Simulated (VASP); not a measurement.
# KNi2S2 (I4/mmm) in VASP: relaxation of the atoms with PBEsol+U

Aim: the relaxation of the atoms of KNi2S2 with PBEsol+U.

Program: VASP 6.6.1. These are calculated values, not measurements. Logs are shortened: lines on timing, memory, paths and dates and some standing lists are left out, and cuts for length are marked.

## (1) The cell of the first run

It takes space group I4/mmm (No. 139, tetragonal). Conventional cell: a = 3.791 Å, b = 3.791 Å, c = 12.829 Å, α = 90.00°, β = 90.00°, γ = 90.00°. Within 3.1 Å of Ni (site symmetry -4m2) lie 4 S at 2.36 Å and 4 Ni at 2.68 Å. K (site symmetry 4/mmm) has 8 S at 3.23 Å and 8 Ni at 3.73 Å and 4 K at 3.79 Å within 4.2 Å. Within 3.1 Å of S (site symmetry 4mm) lie 4 Ni at 2.36 Å.

## (2) Relaxation of the atoms, PBEsol+U, collinear spin, ferromagnetic start

Contents of INCAR:

```
SYSTEM = KNi2S2
  ALGO = Normal
  EDIFF = 1E-6
  EDIFFG = -0.03
  ENCUT = 520
  GGA = PS
  IBRION = 2
  ISIF = 2
  ISMEAR = -1
  ISPIN = 2
  KPAR = 4
  LASPH = .True.
  LCHARG = .False.
  LDAU = .True.
  LDAUJ = 0 0 0
  LDAUL = 2 -1 -1
  LDAUPRINT = 1
  LDAUTYPE = 2
  LDAUU = 5 0 0
  LMAXMIX = 4
  LORBIT = 11
  LREAL = .False.
  LWAVE = .False.
  MAGMOM = 1.5 1.5 0 0 0
  NELM = 150
  NSW = 60
  PREC = Accurate
  SIGMA = 0.02
```

Contents of KPOINTS:

```
k-points
0
Gamma
  7 7 7
  0 0 0
```

Contents of POSCAR:

```
KNi2S2
1.0
   -1.8955000000      1.8955000000      6.4145000000
    1.8955000000     -1.8955000000      6.4145000000
    1.8955000000      1.8955000000     -6.4145000000
Ni K S
2 1 2
Direct
    0.2500000000      0.7500000000      0.5000000000
    0.7500000000      0.2500000000      0.5000000000
    0.0000000000      0.0000000000      0.0000000000
    0.6400000000      0.6400000000      0.0000000000
    0.3600000000      0.3600000000      0.0000000000
```

Potentials or basis: VASP PAW PBE potentials, release 64 (Ni, K_sv, S).

The run is started by

```bash
cat potpaw_PBE.64/Ni/POTCAR potpaw_PBE.64/K_sv/POTCAR potpaw_PBE.64/S/POTCAR > POTCAR
mpirun -np 4 vasp_std > vasp.out
```

OUTCAR:

```text
SYSTEM = KNi2S2
   EDIFF = 1E-6
   EDIFFG = -0.03
   ENCUT = 520
   GGA = PS
   IBRION = 2
   ISIF = 2
   ISMEAR = -1
   ISPIN = 2
   LASPH = .True.
   LORBIT = 11
   LREAL = .False.
   NELM = 150
   NSW = 60
   PREC = Accurate

 ion  position               nearest neighbor table
   1  0.250  0.750  0.500-   5 2.36   4 2.36   5 2.36   4 2.36   2 2.68   2 2.68   2 2.68   2 2.68

   2  0.750  0.250  0.500-   5 2.36   4 2.36   5 2.36   4 2.36   1 2.68   1 2.68   1 2.68   1 2.68

   3  0.000  0.000  0.000-   4 3.23   4 3.23   4 3.23   5 3.23   4 3.23   5 3.23   5 3.23   5 3.23

   4  0.640  0.640  0.000-   1 2.36   2 2.36   1 2.36   2 2.36   3 3.23   3 3.23   3 3.23   3 3.23

   5  0.360  0.360  0.000-   1 2.36   2 2.36   1 2.36   2 2.36   3 3.23   3 3.23   3 3.23   3 3.23

  LATTYP: Found a body centered tetragonal cell.
 ALAT       =     3.7910000000
 C/A-ratio  =     3.3840675284

  Lattice vectors:

 A1 = (  -1.8955000000,   1.8955000000,   6.4145000000)
 A2 = (   1.8955000000,  -1.8955000000,   6.4145000000)
 A3 = (   1.8955000000,   1.8955000000,  -6.4145000000)

Analysis of symmetry for initial positions (statically):
=====================================================================
 Subroutine PRICEL returns:
 Original cell was already a primitive cell.

 Routine SETGRP: Setting up the symmetry group for a
 body centered tetragonal supercell.

 Subroutine GETGRP returns: Found 16 space group operations
 (whereof 16 operations were pure point group operations)
 out of a pool of 16 trial point group operations.

The static configuration has the point symmetry D_4h.

Analysis of symmetry for dynamics (positions and initial velocities):
=====================================================================
 Subroutine PRICEL returns:
 Original cell was already a primitive cell.
[... 322 lines left out ...]
  o =  0.9068  v =  0.0000  0.0000  0.0000  0.0000  0.0000  0.0000  0.0000  0.0000  0.0000  1.0000      0.0000  0.0000  0.0000  0.0000  0.0000  0.0000  0.0000  0.0000  0.0000  0.0000
  o =  0.9389  v =  0.0000  0.9927  0.0000  0.1205  0.0000  0.0000  0.0000  0.0000  0.0000  0.0000      0.0000  0.0000  0.0000  0.0000  0.0000  0.0000  0.0000  0.0000  0.0000  0.0000
  o =  0.9389  v =  0.0000  0.1205  0.0000 -0.9927  0.0000  0.0000  0.0000  0.0000  0.0000  0.0000      0.0000  0.0000  0.0000  0.0000  0.0000  0.0000  0.0000  0.0000  0.0000  0.0000
  o =  0.9546  v =  0.0000  0.0000 -1.0000 -0.0000  0.0000  0.0000  0.0000  0.0000  0.0000  0.0000      0.0000  0.0000  0.0000  0.0000  0.0000  0.0000  0.0000  0.0000  0.0000  0.0000
  o =  0.9616  v =  0.0000  0.0000 -0.0000  0.0000 -1.0000  0.0000  0.0000  0.0000  0.0000  0.0000      0.0000  0.0000  0.0000  0.0000  0.0000  0.0000  0.0000  0.0000  0.0000  0.0000
  o =  0.9696  v =  1.0000  0.0000  0.0000  0.0000  0.0000  0.0000  0.0000  0.0000  0.0000  0.0000      0.0000  0.0000  0.0000  0.0000  0.0000  0.0000  0.0000  0.0000  0.0000  0.0000

atom =   2  type =  1  l = 2

 onsite density matrix

spin component  1

  0.9696 -0.0000 -0.0000 -0.0000 -0.0000
 -0.0000  0.9389  0.0000  0.0000  0.0000
 -0.0000  0.0000  0.9546 -0.0000  0.0000
 -0.0000  0.0000 -0.0000  0.9389 -0.0000
 -0.0000  0.0000  0.0000 -0.0000  0.9616

spin component  2

  0.3029  0.0000 -0.0000 -0.0000  0.0000
  0.0000  0.8606 -0.0000  0.0000  0.0000
 -0.0000 -0.0000  0.8898 -0.0000  0.0000
 -0.0000  0.0000 -0.0000  0.8606 -0.0000
  0.0000  0.0000  0.0000 -0.0000  0.9068

 occupancies and eigenvectors

  o =  0.3029  v =  0.0000  0.0000  0.0000  0.0000  0.0000  1.0000  0.0000  0.0000  0.0000  0.0000      0.0000  0.0000  0.0000  0.0000  0.0000  0.0000  0.0000  0.0000  0.0000  0.0000
  o =  0.8606  v =  0.0000  0.0000  0.0000  0.0000  0.0000  0.0000 -0.3831  0.0000 -0.9237  0.0000      0.0000  0.0000  0.0000  0.0000  0.0000  0.0000  0.0000  0.0000  0.0000  0.0000
  o =  0.8606  v =  0.0000  0.0000  0.0000  0.0000  0.0000  0.0000  0.9237  0.0000 -0.3831 -0.0000      0.0000  0.0000  0.0000  0.0000  0.0000  0.0000  0.0000  0.0000  0.0000  0.0000
  o =  0.8898  v =  0.0000  0.0000  0.0000  0.0000  0.0000  0.0000 -0.0000  1.0000  0.0000  0.0000      0.0000  0.0000  0.0000  0.0000  0.0000  0.0000  0.0000  0.0000  0.0000  0.0000
  o =  0.9068  v =  0.0000  0.0000  0.0000  0.0000  0.0000  0.0000  0.0000 -0.0000  0.0000  1.0000      0.0000  0.0000  0.0000  0.0000  0.0000  0.0000  0.0000  0.0000  0.0000  0.0000
  o =  0.9389  v =  0.0000  0.9999 -0.0000  0.0124  0.0000  0.0000  0.0000  0.0000  0.0000  0.0000      0.0000  0.0000  0.0000  0.0000  0.0000  0.0000  0.0000  0.0000  0.0000  0.0000
  o =  0.9389  v =  0.0000 -0.0124  0.0000  0.9999 -0.0000  0.0000  0.0000  0.0000  0.0000  0.0000      0.0000  0.0000  0.0000  0.0000  0.0000  0.0000  0.0000  0.0000  0.0000  0.0000
  o =  0.9546  v =  0.0000 -0.0000 -1.0000  0.0000  0.0000  0.0000  0.0000  0.0000  0.0000  0.0000      0.0000  0.0000  0.0000  0.0000  0.0000  0.0000  0.0000  0.0000  0.0000  0.0000
  o =  0.9616  v =  0.0000 -0.0000  0.0000  0.0000  1.0000  0.0000  0.0000  0.0000  0.0000  0.0000      0.0000  0.0000  0.0000  0.0000  0.0000  0.0000  0.0000  0.0000  0.0000  0.0000
  o =  0.9696  v =  1.0000  0.0000  0.0000  0.0000  0.0000  0.0000  0.0000  0.0000  0.0000  0.0000      0.0000  0.0000  0.0000  0.0000  0.0000  0.0000  0.0000  0.0000  0.0000  0.0000

--------------------------------------- Ionic step        4  -------------------------------------------

 number of electron      41.0000002 magnetization       2.2739731

 Free energy of the ion-electron system (eV)
  ---------------------------------------------------
  ext. energy  EPLUGINS =         0.00000000
  ---------------------------------------------------
  free energy    TOTEN  =       -19.84704725 eV

  energy without entropy =      -19.84476530  energy(sigma->0) =      -19.84590628

 E-fermi :   4.4771     XC(G=0): -10.0867

 val. band max:        4.4715078147   @ k =  -0.2857   0.2857   0.1429
 cond. band min:       4.4878784932   @ k =  -0.2857  -0.2857   0.1429
 fundamental gap:      0.0163706785
 Fermi energy:         4.4770786101

 spin component 1

 k-point     1 :       0.0000    0.0000    0.0000
  band No.  band energies     occupation
      1     -25.5579      1.00000
      2      -9.5880      1.00000
      3      -9.4150      1.00000
      4      -9.0236      1.00000
      5      -9.0236      1.00000
      6      -8.2672      1.00000
[... 1419 lines left out ...]
  FREE ENERGIE OF THE ION-ELECTRON SYSTEM (eV)
  ---------------------------------------------------
  free  energy   TOTEN  =       -19.8470472533 eV

  energy  without entropy=      -19.8447653007  energy(sigma->0) =      -19.84590628

 reached required accuracy - stopping structural energy minimisation

 total charge

# of ion       s       p       d       tot
------------------------------------------
    1        0.412   0.516   8.551   9.479
    2        0.412   0.516   8.551   9.479
    3        1.957   5.562   0.033   7.552
    4        1.317   2.350   0.000   3.667
    5        1.317   2.350   0.000   3.667
--------------------------------------------------
tot          5.416  11.295  17.134  33.845

 magnetization (x)

# of ion       s       p       d       tot
------------------------------------------
    1        0.001  -0.000   0.943   0.944
    2        0.001  -0.000   0.943   0.944
    3        0.001   0.001   0.001   0.004
    4        0.008   0.144   0.000   0.151
    5        0.008   0.144   0.000   0.151
--------------------------------------------------
tot          0.018   0.288   1.888   2.194
```

OSZICAR:

```text
N       E                     dE             d eps       ncg     rms          rms(c)
DAV:   1     0.324653230758E+03    0.32465E+03   -0.19142E+04  4160   0.170E+03
DAV:   2     0.136562035538E+02   -0.31100E+03   -0.30246E+03  4242   0.371E+02
DAV:   3    -0.193332643811E+02   -0.32989E+02   -0.31998E+02  5068   0.136E+02
[... 43 lines left out ...]
DAV:   1    -0.198467680740E+02    0.67215E-04   -0.45171E-02  4188   0.957E-01    0.134E-01
DAV:   2    -0.198470549661E+02   -0.28689E-03   -0.31925E-03  5300   0.357E-01    0.885E-02
DAV:   3    -0.198470503355E+02    0.46305E-05   -0.58704E-05  6112   0.584E-02    0.606E-02
DAV:   4    -0.198470466711E+02    0.36644E-05   -0.21187E-05  6226   0.482E-02    0.397E-02
DAV:   5    -0.198470473099E+02   -0.63883E-06   -0.13177E-05  6244   0.366E-02    0.839E-03
DAV:   6    -0.198470472533E+02    0.56659E-07   -0.30577E-06  4430   0.190E-02
   4 F= -.19847047E+02 E0= -.19845906E+02  d E =-.328264E+00  mag=     2.2740
```

CONTCAR:

```text
KNi2S2
   1.00000000000000
    -1.8955000000000000    1.8955000000000000    6.4145000000000003
     1.8955000000000000   -1.8955000000000000    6.4145000000000003
     1.8955000000000000    1.8955000000000000   -6.4145000000000003
  Ni              K               S
     2     1     2
Direct
     0.2500000000000000    0.7500000000000000    0.5000000000000000
     0.7500000000000000    0.2500000000000000    0.5000000000000000
     1.0000000000000000    1.0000000000000000    1.0000000000000000
     0.6538599737178390    0.6538599737178390    0.0000000000000000
     0.3461400262821610    0.3461400262821610    0.0000000000000000

  0.00000000E+00  0.00000000E+00  0.00000000E+00
  0.00000000E+00  0.00000000E+00  0.00000000E+00
  0.00000000E+00  0.00000000E+00  0.00000000E+00
  0.00000000E+00  0.00000000E+00  0.00000000E+00
  0.00000000E+00  0.00000000E+00  0.00000000E+00
```

It took 11 min on 4 MPI ranks of Intel Xeon Platinum 8488C (Sapphire Rapids), shared host; peak memory 0.64 GiB.

Results:

```
Free energy                                           : -19.8470 eV
Energy gained by relaxing                             : 65.7 meV/atom
Ionic steps                                           : 4
Pressure after relaxing                               : -2.7 GPa
Largest force after relaxing                          : 0.005 eV/Å
Net moment                                            : 2.27 μB per cell
Site moments                                          : Ni +0.94; K +0.00; S +0.15 μB
Valence electrons inside the program's atomic spheres : Ni 9.48; K 7.55; S 3.67
```

Forces on the atoms (eV/Å):
```
Ni   0.000  0.000  0.000
Ni   0.000  0.000  0.000
K    0.000  0.000  0.000
S    0.000  0.000 -0.005
S    0.000  0.000  0.005
```

Step by step:
| step | energy change (eV) | largest force (eV/Å) | pressure (GPa) |
| --- | --- | --- | --- |
| 1 | 0.0000 | 1.7164 | -6.23 |
| 2 | -0.2293 | 1.0158 | -5.09 |
| 3 | -0.3281 | 0.0497 | -2.88 |
| 4 | -0.3283 | 0.0054 | -2.74 |

Final structure:
```
Ni K S
1.0
    -1.89550    1.89550    6.41450
     1.89550   -1.89550    6.41450
     1.89550    1.89550   -6.41450
Ni K S
2 1 2
Cartesian
  1.8955 0.0000 3.2073
  0.0000 1.8955 3.2073
  1.8955 1.8955 6.4145
  0.0000 0.0000 8.3884
  0.0000 0.0000 4.4406
```

Levels at points of the mesh, in eV from the Fermi level:
Spin up:
```tsv
k point	band 19	band 20	band 21	band 22	band 23	band 24	band 25	band 26
(0.00, 0.00, 0.00)	-1.89	0.26	0.40	0.40	2.32	3.90	3.94	4.69
```
Spin down:
```tsv
k point	band 16	band 17	band 18	band 19	band 20	band 21	band 22	band 23
(0.00, 0.00, 0.00)	-1.06	-1.06	-0.92	0.74	1.07	1.07	1.89	2.39
```

Eigenvalues of the final occupation matrices:
```tsv
site	spin	trace	eigenvalues
site 1 d	1	4.76	0.94 0.94 0.95 0.96 0.97
site 1 d	2	3.82	0.30 0.86 0.86 0.89 0.91
site 2 d	1	4.76	0.94 0.94 0.95 0.96 0.97
site 2 d	2	3.82	0.30 0.86 0.86 0.89 0.91
```

Caveat: the PAW data sets were made with another functional, which shifts forces and pressure a little. The state reached can hang on the start; a lower one may exist.
